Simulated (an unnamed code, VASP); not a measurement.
# BN in two plane-wave programs

One calculation is typed for both programs; each brings its own data sets. How far apart do they land? The cell is taken from a series of runs on this material, whose earlier steps may have relaxed, scaled, displaced or heated it; both programs get it as it stands.

Main program and level: unnamed code; plane waves, with VASP 6.6.1 beside it; PBE.

## Step 1: Set-up

The structure is orthorhombic, space group Imm2 (No. 44). Conventional cell: a = 2.563 Å, b = 2.614 Å, c = 3.609 Å, α = 90.00°, β = 90.00°, γ = 90.00°. Nearest to B lie 4 N at 1.57 to 1.59 Å. Nearest to N lie 4 B at 1.57 to 1.59 Å. Farther neighbours and most contacts between anions are not listed.

## Step 2: unnamed code: zone-centre phonons, PBE, pair 1

The unnamed code runs on its PAW soft_1 files.

Second derivatives magnify differences that forces hide, and they need a tight electronic threshold.

input.yaml reads:

```yaml
crystal:
  lattice:
    - [0.0180743571, 1.8302093278, 1.8042909943]
    - [1.8302093278, 0.0180743571, 1.8042909943]
    - [1.848283685, 1.848283685, 1.0e-10]
  atoms:
    - { symbol: B, position: [7.28315e-05, 7.28315e-05, -7.28315e-05] }
    - { symbol: "N", position: [0.2499271685, 0.2499271685, 0.2500728315] }
kpoints:
  mp_grid: { grid: [12, 12, 12] }
hamiltonian:
  xc: pbe
  pseudopotentials: { kind: paw, paw: { folder: soft_1 } }
scf:
  occupations: { method: fixed }
output:
  eigenvalues: true
phonons:
  method: dfpt
```

On the command line:

```sh
$ dft run input.yaml --threads 4 --pin off --max-ram 10240MiB --backend cpu --events-out ev --progress --plain --runs-dir out
```

Numbers of over 12 decimals in the logs are rounded to 6 here.

Output:

```text
zone centre: on kpoints.mp_grid the ground state, and the responses unless they are solved on pairs of k-points, stand on 476 of the mesh's 1728 k-points, reduced under 2 symmetry operations, with k and −k counted as one. Each operation leaves every solved displacement unchanged or reverses it
Engine: dft, x86_64-unknown-linux-gnu
Pseudopotentials: kind: paw
Pseudopotential: B, paw, valence charge 3, recommended cutoff 420 eV (normal), soft_1/B.paw
Pseudopotential: N, paw, valence charge 5, recommended cutoff 420 eV (normal), soft_1/N.paw
Functional definition: PBE
  parameter kappa = 0.804
  parameter beta = 0.066725
  exchange = pbe_x(kappa = kappa, mu = beta*pi^2/3)
  correlation = pbe_c(beta = beta)
Crystal: 2 atoms, lattice volume = 12.086 Å³
Basis set: ecut = 420 eV, 259 PW (Γ), exchange–correlation on 36×36×36 points (8 copies of the dense FFT grid, shifted against one another)
Bands: 8, of which v1, the nominal top of the filled ones, is band 4 counted from 1 (3 counted from 0)
Symmetry: 4 space group operations
k-points: 476 of 1728 (irreducible under 2 space group operations, time reversal used)
Non-local potential: B, projectors of the file, l = 0: 2, l = 1: 2, l = 2: 1
Non-local potential: N, projectors of the file, l = 0: 2, l = 1: 2, l = 2: 1
PAW form: soft (Blöchl's): semilocal exchange-correlation on the pseudo side does not see the compensation charge
PAW one-centre angular grid: B, 110 points (default); XC on 64 Gauss nodes
PAW one-centre angular grid: N, 110 points (default); XC on 64 Gauss nodes
Initial density: superposition of atomic densities (chi_scale 0.1, normalization cell, long waves kept (reshape's long-wave potential 0.00 eV rms))
Initial wavefunctions: pseudopotential atomic-orbital guess
Functional: x = pbe(κ = 0.804, μ = 0.219515), c = pbe(β = 0.066725)
SCF iter   1: F=—  HF=-542.887425 eV  |F-HF|=—  |Δ(HF+E_count)|=         —  Δρ=1.41e-1  dr2=1.96e0  ethr=3.10e-3  ⟨swp⟩=3.9  Hψ=21494  notcnv=0  defer=850
preconditioner: auto → none  [insulator: Δε(μ)=5.423 eV  Ē_g=19.984 eV  n_scr=0 (ndim 8)  ℏωp=30.2 eV  f_vac=0.000  ε∞_Penn≈3.3]
SCF iter   2: F=—  HF=-542.322564 eV  |F-HF|=—  |Δ(HF+E_count)|=   5.65e-1  Δρ=6.36e-2  dr2=2.68e-1  ethr=3.10e-3  ⟨swp⟩=2.0  Hψ=11221  notcnv=0  defer=119
SCF iter   3: F=—  HF=-542.270797 eV  |F-HF|=—  |Δ(HF+E_count)|=   5.18e-2  Δρ=2.31e-2  dr2=3.87e-2  ethr=3.10e-3  ⟨swp⟩=3.0  Hψ=6253  notcnv=0  defer=844
SCF iter   4: F=—  HF=-542.267581 eV  |F-HF|=—  |Δ(HF+E_count)|=   3.22e-3  Δρ=2.91e-3  dr2=3.69e-4  ethr=4.83e-4  ⟨swp⟩=3.0  Hψ=6664  notcnv=0  defer=952
SCF iter   5: F=—  HF=-542.267718 eV  |F-HF|=—  |Δ(HF+E_count)|=   1.37e-4  Δρ=2.88e-4  dr2=4.88e-6  ethr=4.61e-6  ⟨swp⟩=3.0  Hψ=6459  notcnv=0  defer=952
SCF iter   6: F=—  HF=-542.267718 eV  |F-HF|=—  |Δ(HF+E_count)|=   2.39e-8  Δρ=1.96e-5  dr2=1.20e-8  ethr=6.09e-8  ⟨swp⟩=2.8  Hψ=6081  notcnv=0  defer=27
SCF iter   7: F=—  HF=-542.267719 eV  |F-HF|=—  |Δ(HF+E_count)|=   2.36e-7  Δρ=2.21e-6  dr2=4.62e-10  ethr=1.50e-10  ⟨swp⟩=2.0  Hψ=5693  notcnv=0
SCF iter   8: F=-542.267719 eV  HF=-542.267719 eV  |F-HF|=1.93e-12  |Δ(HF+E_count)|=  3.80e-11  Δρ=2.63e-7  dr2=6.14e-12  ethr=1.25e-12  ⟨swp⟩=6.5  Hψ=19274  notcnv=0
SCF 1 converged in 8 iterations: F = -542.267719 eV  dr2 = 6.14e-12
  greatest PAW one-centre occupation: 0.787 electrons in one spin orbital (limit 2), on the N atom at site 1 (counted from 0), in its partial waves of l = 0
DFPT response loops at Γ: preconditioner auto → none (the input reference at scf.mixing.eps_inf says where Resta's filter doesn't serve); β = 0.50; Broyden in place of MSR1
SCF converged after 8 iterations
Free energy (F): -542.267719 eV
Harris-Foulkes:  -542.267719 eV  (|F-HF|=1.93e-12)
Internal energy: -542.267719 eV  (E = F + TS)
E sigma→0 (E₀):  -542.267719 eV
Fermi energy:    10.888136 eV
--- Per-component energies (eV) ---
  E_band       = 24.348893
  E_kinetic    = 182.291747
  E_local      = -161.252491  (includes V_loc(G=0)·N_el)
  E_nonlocal   = 42.091972
  E_hartree    = 49.643582
  E_xc         = -92.888070
  E_vxc        = -114.843548  (∫ρ·V_xc dr)
  E_paw        = -206.532623  (= ΣΔE_a)
  E_vpaw       = -23.226877  (= ΣTr[D̂ρ^β])
  E_aug_tail   = 0.000956  (compensation charges beyond the density's cutoff)
  E_ewald      = -355.622791
  E_smearing   = -0.000000  (= −TS)
  E_closure    = -0.000000  (closes the sum)
  Σ components = -542.267719   (vs F -542.267719, Δ=0.00e0)
--- Band table (eV; the first three rows and the last of 476) ---
  k-point 0: bands = ["-9.1714", "10.7243", "10.7930", "10.8881", "19.3018", "19.3449", "19.8084", "20.8626"]
  k-point 1: bands = ["-9.0078", "9.8513", "10.6172", "10.6773", "19.4958", "19.7627", "20.0610", "21.3118"]
  k-point 2: bands = ["-8.5235", "7.7647", "10.1861", "10.2805", "19.9459", "20.3564", "20.6448", "22.5743"]
  k-point 475: bands = ["-3.6238", "2.1722", "5.7121", "6.0644", "15.0623", "19.7208", "28.3766", "28.4185"]
--- Phonons (Γ-DFPT): 4 representative perturbations + reference, on 476 of 1728 k-points (Σ response iterations 12) ---
  k mesh reduced under 2 symmetry operations, with k and −k counted as one. Each operation leaves every solved displacement unchanged or reverses it
  ASR residual: 1.450e-4 → 0.000e0 eV/Å²; symmetrization residual: 4.998e-7 eV/Å²
  ASR residual per site (eV/Å²): 1.76e-5 1.45e-4
  Γ frequencies (cm⁻¹): 0.00 0.00 0.00 972.51 1011.91 1031.09
  non-analytic LO–TO correction: not included (Born effective charges unavailable; polar crystals: no LO–TO splitting at Γ)
```

The job ended after 15 s (4 threads of Intel Xeon at 2.50GHz (Skylake/Cascade Lake), shared host; peak memory 0.44 GiB).

Reading the cycles: dr2 is the Hartree energy of the density residual (eV), the measure of convergence; HF is the Harris–Foulkes estimate of the energy, which meets the free energy F at convergence.

## Step 3: VASP: zone-centre phonons, PBE, pair 1

The same cell, functional and mesh now go to VASP, with its own data sets.

Lines of VASP's logs that name or quote its potential files are left out.

INCAR reads:

```
SYSTEM = BN
PREC = Accurate
ENCUT = 600
EDIFF = 1E-08
NELM = 120
ISMEAR = 0
SIGMA = 0.01
LREAL = .FALSE.
ALGO = Normal
GGA = PE
NBANDS = 10
LORBIT = 11
LWAVE = .FALSE.
LCHARG = .FALSE.
ISIF = 2
IBRION = 8
LASPH = .TRUE.
GGA_COMPAT = .FALSE.
EFERMI = MIDGAP
KPAR = 2
```

POSCAR reads:

```
BN
1.0
    0.0180743571      1.8302093278      1.8042909943
    1.8302093278      0.0180743571      1.8042909943
    1.8482836850      1.8482836850      0.0000000001
B N
1 1
Direct
    0.0000728315      0.0000728315      0.9999271685
    0.2499271685      0.2499271685      0.2500728315
```

KPOINTS reads:

```
Automatic mesh
0
Gamma
12 12 12
0 0 0
```

Potentials, in the order of the species: B and N (PBE family, release 64).

On the command line:

```sh
$ mpirun -np 2 vasp_std
```

Output:

```text
[banner, memory and clock lines left out]
running    2 mpi-ranks, on    1 nodes
 distrk:  each k-point on    1 cores,    2 groups
 distr:  one band on    1 cores,    1 groups

 POSCAR found type information on POSCAR B N
 POSCAR found :  2 types and       2 ions
 LDA part: xc-table for (Slater+PW92), standard interpolation
 POSCAR, INCAR and KPOINTS ok, starting setup
 FFT: planning ... GRIDC
 FFT: planning ... GRID_SOFT
 FFT: planning ... GRID
 WAVECAR not read
 entering main loop
       N       E                     dE             d eps       ncg     rms          rms(c)
DAV:   1     0.149854107263E+02    0.14985E+02   -0.53944E+03  5688   0.886E+02
DAV:   2    -0.177333268952E+02   -0.32719E+02   -0.31638E+02  6816   0.196E+02
DAV:   3    -0.183742020531E+02   -0.64088E+00   -0.63962E+00  6650   0.240E+01
DAV:   4    -0.183751933650E+02   -0.99131E-03   -0.99127E-03  6190   0.993E-01
DAV:   5    -0.183751943932E+02   -0.10283E-05   -0.10283E-05  6452   0.332E-02    0.656E+00
DAV:   6    -0.175217013095E+02    0.85349E+00   -0.30899E+00  7224   0.114E+01    0.317E+00
DAV:   7    -0.174561837786E+02    0.65518E-01   -0.86383E-02  6168   0.267E+00    0.187E+00
DAV:   8    -0.174424871711E+02    0.13697E-01   -0.36679E-02  6436   0.150E+00    0.183E-01
DAV:   9    -0.174426842852E+02   -0.19711E-03   -0.84659E-04  6078   0.271E-01    0.766E-02
DAV:  10    -0.174427654762E+02   -0.81191E-04   -0.11902E-04  6172   0.106E-01    0.149E-02
DAV:  11    -0.174427706839E+02   -0.52077E-05   -0.90323E-06  6622   0.265E-02    0.933E-03
DAV:  12    -0.174427707522E+02   -0.68367E-07   -0.16368E-06  6332   0.983E-03    0.702E-04
DAV:  13    -0.174427707539E+02   -0.17080E-08   -0.31360E-08  6336   0.184E-03
   1 F= -.17442771E+02 E0= -.17442771E+02  d E =0.000000E+00
 Linear response reoptimize wavefunctions to high precision
DAV:   1    -0.174427707711E+02   -0.17161E-07   -0.29887E-09  6274   0.489E-04
DAV:   2    -0.174427707711E+02    0.59117E-11   -0.18051E-11  3456   0.516E-05
 Linear response DOF=           4
 Linear response progress:
  Degree of freedom:   1/  4
       N       E                     dE             d eps       ncg     rms          rms(c)
RMM:   1    -0.404801822898E-01   -0.40480E-01   -0.21615E-02 44611   0.143E+00
RMM:   2    -0.354872170445E-01    0.49930E-02   -0.87781E-04 26715   0.332E-01    0.132E-01
RMM:   3    -0.354787633638E-01    0.84537E-05   -0.43174E-05 28231   0.701E-02    0.755E-02
RMM:   4    -0.357192977915E-01   -0.24053E-03   -0.84726E-05 28296   0.828E-02    0.749E-03
RMM:   5    -0.356981862803E-01    0.21112E-04    0.68945E-07 28853   0.108E-02    0.112E-03
RMM:   6    -0.356932368616E-01    0.49494E-05    0.23456E-07 29051   0.123E-03    0.448E-04
RMM:   7    -0.356900198664E-01    0.32170E-05    0.13975E-07 29260   0.755E-04    0.694E-05
RMM:   8    -0.356901045447E-01   -0.84678E-07    0.15946E-08 29457   0.776E-05    0.983E-06
RMM:   9    -0.356900644799E-01    0.40065E-07    0.51318E-09 29949   0.170E-05    0.252E-06
RMM:  10    -0.356900645325E-01   -0.52558E-10    0.35257E-08 27138   0.808E-06    0.385E-07
 first order change of Fermi-energy  -0.13138E-04
 force on displaced ion       1 direction 1 : -22.766   1.331   0.000
 Linear response progress:
  Degree of freedom:   2/  4
       N       E                     dE             d eps       ncg     rms          rms(c)
RMM:   1    -0.394398894034E-01   -0.39440E-01   -0.17135E-02 13793   0.141E+00
RMM:   2    -0.352982123347E-01    0.41417E-02   -0.88882E-04  8608   0.320E-01    0.131E-01
RMM:   3    -0.352845891773E-01    0.13623E-04   -0.71363E-05  8988   0.690E-02    0.745E-02
RMM:   4    -0.355074340427E-01   -0.22284E-03   -0.94500E-05  9024   0.801E-02    0.795E-03
RMM:   5    -0.355007810045E-01    0.66530E-05   -0.77024E-07  9221   0.750E-03    0.329E-03
RMM:   6    -0.354845396523E-01    0.16241E-04   -0.37853E-07  9186   0.488E-03    0.500E-04
RMM:   7    -0.354815074667E-01    0.30322E-05   -0.14566E-08  9346   0.762E-04    0.930E-05
RMM:   8    -0.354810111131E-01    0.49635E-06   -0.12756E-09  9380   0.129E-04    0.359E-05
RMM:   9    -0.354810208507E-01   -0.97377E-08   -0.39988E-10  9461   0.502E-05    0.229E-06
 first order change of Fermi-energy  -0.34236E+00
 force on displaced ion       1 direction 3 :   0.000   0.000 -23.191
 Linear response progress:
  Degree of freedom:   3/  4
       N       E                     dE             d eps       ncg     rms          rms(c)
RMM:   1    -0.231494605396E+00   -0.23149E+00    0.12988E-01 36832   0.336E+00
RMM:   2    -0.226850082350E+00    0.46445E-02   -0.24882E-03 26395   0.547E-01    0.217E-01
RMM:   3    -0.227986412927E+00   -0.11363E-02   -0.36643E-04 26010   0.154E-01    0.118E-01
RMM:   4    -0.230099931611E+00   -0.21135E-02   -0.35261E-04 25231   0.153E-01    0.243E-02
RMM:   5    -0.230160425082E+00   -0.60493E-04   -0.76908E-06 29124   0.301E-02    0.150E-03
RMM:   6    -0.230170810174E+00   -0.10385E-04   -0.10931E-07 28465   0.183E-03    0.594E-04
RMM:   7    -0.230165565561E+00    0.52446E-05   -0.18729E-08 29305   0.803E-04    0.574E-05
RMM:   8    -0.230165841770E+00   -0.27621E-06    0.75965E-10 27557   0.702E-05    0.303E-05
RMM:   9    -0.230165724663E+00    0.11711E-06    0.33012E-09 29535   0.590E-05    0.338E-06
RMM:  10    -0.230165739847E+00   -0.15183E-07    0.19922E-08 28144   0.158E-05    0.864E-07
RMM:  11    -0.230165742518E+00   -0.26716E-08    0.11320E-07 26116   0.140E-05    0.202E-07
RMM:  12    -0.230165745085E+00   -0.25665E-08   -0.64123E-09 17699   0.127E-05    0.362E-08
 first order change of Fermi-energy   0.10647E-03
 force on displaced ion       2 direction 1 : -22.770   1.331  -0.001
 Linear response progress:
  Degree of freedom:   4/  4
       N       E                     dE             d eps       ncg     rms          rms(c)
RMM:   1    -0.231347609117E+00   -0.23135E+00    0.12560E-01 11631   0.335E+00
RMM:   2    -0.226887585934E+00    0.44600E-02   -0.24589E-03  8556   0.543E-01    0.214E-01
RMM:   3    -0.228035083084E+00   -0.11475E-02   -0.34964E-04  8287   0.152E-01    0.117E-01
RMM:   4    -0.230138493238E+00   -0.21034E-02   -0.33638E-04  8018   0.150E-01    0.243E-02
RMM:   5    -0.230206214106E+00   -0.67721E-04   -0.71090E-06  9277   0.295E-02    0.128E-03
RMM:   6    -0.230215938106E+00   -0.97240E-05   -0.31963E-08  9065   0.166E-03    0.579E-04
RMM:   7    -0.230210745970E+00    0.51921E-05   -0.39441E-09  9343   0.726E-04    0.126E-04
RMM:   8    -0.230210739823E+00    0.61464E-08   -0.50307E-10  9203   0.142E-04    0.288E-05
 first order change of Fermi-energy   0.34319E+00
 force on displaced ion       2 direction 3 :   0.000   0.000 -23.196
 Linear response finished
```

Hardware: 2 MPI ranks of Intel Xeon Platinum 8375C at 2.90GHz (Ice Lake), shared host.

OUTCAR, selected parts (step 3):

```text
ion  position               nearest neighbor table
   1  0.000  0.000  1.000-   2 1.57   2 1.57   2 1.59   2 1.59
   2  0.250  0.250  0.250-   1 1.57   1 1.57   1 1.59   1 1.59

  LATTYP: Found a body centered orthorhombic cell.
 ALAT       =     2.5627458524
 B/A-ratio  =     1.0199481357
 C/A-ratio  =     1.4080920217

 Subroutine GETGRP returns: Found  4 space group operations
 (whereof  4 operations were pure point group operations)

The static configuration has the point symmetry C_2v.

 Found    280 irreducible k-points:

   k-points           NKPTS =    280   k-points in BZ     NKDIM =    280   number of bands    NBANDS=     10

   dimension x,y,z NGX =    24 NGY =   24 NGZ =   24
   dimension x,y,z NGXF=    48 NGYF=   48 NGZF=   48

   ENCUT  =  600.0 eV  44.10 Ry    6.64 a.u.   5.13  5.13  5.22*2*pi/ulx,y,z

   NELECT =       8.0000    total number of electrons

 k-points in reciprocal lattice and weights: Automatic mesh
   0.00000000  0.00000000  0.00000000       0.001
   0.08333333  0.00000000 -0.00000000       0.002
   0.16666667  0.00000000  0.00000000       0.002
   0.25000000  0.00000000  0.00000000       0.002
   0.33333333  0.00000000  0.00000000       0.002
   0.41666667  0.00000000 -0.00000000       0.002
   0.50000000  0.00000000  0.00000000       0.001
   0.08333333  0.08333333  0.00000000       0.001
   0.16666667  0.08333333 -0.00000000       0.002
[...]
0.25000000  0.25000000  0.50000000       0.001
  -0.25000000  0.25000000  0.50000000       0.001

 average (electrostatic) potential at core
       1 -24.7937       2 -60.6586

  Total       -0.6138494     -0.6138494      0.0068835     -0.6259541     -0.0000000     -0.0000000
  in kB      -81.3723106    -81.3723106      0.9124851    -82.9769279     -0.0000000     -0.0000000
  external PRESSURE =     -53.9440454 kB  Pullay stress =       0.0000000 kB

  energy-cutoff  :      600.00
  volume of cell :       12.09
      direct lattice vectors                 reciprocal lattice vectors
     0.018074357  1.830209328  1.804290994    -0.275917638  0.275917638  0.277117162
     1.830209328  0.018074357  1.804290994     0.275917638 -0.275917638  0.277117162
     1.848283685  1.848283685  0.000000000     0.270521243  0.270521243 -0.277117162

 POSITION                                       TOTAL-FORCE (eV/Angst)
 -----------------------------------------------------------------------------------
      1.84828      1.84828      0.00026        -0.000000     -0.000000      0.004858
      0.92414      0.92414      0.90188         0.000000      0.000000     -0.004858
 -----------------------------------------------------------------------------------
    total drift:                                0.000000      0.000000      0.000002

 Eigenvectors and eigenvalues of the dynamical matrix
 ----------------------------------------------------

   1 f  =   31.071429 THz   195.227546 2PiTHz 1036.431308 cm-1   128.501047 meV
             X         Y         Z           dx          dy          dz
      1.848284  1.848284  0.000263     0.531153   -0.531153    0.000000
      0.924142  0.924142  0.901883    -0.466773    0.466773   -0.000000

   2 f  =   30.482314 THz   191.526028 2PiTHz 1016.780553 cm-1   126.064665 meV
             X         Y         Z           dx          dy          dz
      1.848284  1.848284  0.000263    -0.000000   -0.000000    0.751156
      0.924142  0.924142  0.901883     0.000000    0.000000   -0.660125

   3 f  =   29.305617 THz   184.132624 2PiTHz  977.530171 cm-1   121.198240 meV
             X         Y         Z           dx          dy          dz
      1.848284  1.848284  0.000263    -0.531151   -0.531151   -0.000000
      0.924142  0.924142  0.901883     0.466775    0.466775    0.000000

   4 f/i=    0.001169 THz     0.007345 2PiTHz    0.038996 cm-1     0.004835 meV
             X         Y         Z           dx          dy          dz
      1.848284  1.848284  0.000263     0.466773   -0.466773   -0.000000
      0.924142  0.924142  0.901883     0.531152   -0.531153   -0.000000

   5 f/i=    0.001195 THz     0.007505 2PiTHz    0.039844 cm-1     0.004940 meV
             X         Y         Z           dx          dy          dz
      1.848284  1.848284  0.000263     0.466775    0.466774    0.000000
      0.924142  0.924142  0.901883     0.531151    0.531151    0.000000

   6 f/i=    0.001484 THz     0.009321 2PiTHz    0.049484 cm-1     0.006135 meV
             X         Y         Z           dx          dy          dz
      1.848284  1.848284  0.000263    -0.000000   -0.000000    0.660125
      0.924142  0.924142  0.901883    -0.000000   -0.000000    0.751156

 ELASTIC MODULI CONTR FROM IONIC RELAXATION (kBar)
 Direction    XX          YY          ZZ          XY          YZ          ZX
 --------------------------------------------------------------------------------
 XX          -4.2522     -4.2522     -4.8298      3.7136     -0.0000      0.0000
 YY          -4.2522     -4.2522     -4.8298      3.7136      0.0000     -0.0000
 ZZ          -4.8298     -4.8298     -5.4859      4.2181      0.0000     -0.0000
 XY           3.7136      3.7136      4.2181     -3.2433     -0.0000     -0.0000
 YZ          -0.0000      0.0000      0.0000     -0.0000     -8.0820      8.0522
 ZX           0.0000     -0.0000     -0.0000     -0.0000      8.0522    -12.9502
 --------------------------------------------------------------------------------
```

Energies printed during the response cycles are not total energies of the cell.

## Step 4: Comparison

Known differences besides the potentials themselves: fixed occupations in the unnamed code, narrow Gaussian smearing in VASP; the cutoff is 420 eV in the unnamed code and 600 eV in VASP. Total energies have different zeros and are not compared.

Compared:

```tsv
quantity	unnamed code	VASP	difference
optical mode 1 (cm⁻¹)	972.5	977.5	-0.51 %
optical mode 2 (cm⁻¹)	1011.9	1016.8	-0.48 %
optical mode 3 (cm⁻¹)	1031.1	1036.4	-0.52 %
```

Modes are paired by rising frequency, not by their patterns, so a pair may set unlike modes beside each other; they are those without the splitting of longitudinal modes.

(Continued in part 2 of 2.)

[Lines on the potential files, build, host, timing and source positions are cut from VASP's logs without a mark.]

[Logs are printed without paths, hosts, clocks, repeated set-up lines and the standing remarks that a program may print on its own settings, such as how far it seeks lower states.]

[Hosts, paths, dates, database ids (printed as entryN), source tags and the programs' standing remarks are cut or masked in the printed files.]

[VASP runs that did not converge can be left out without a line of their own.]
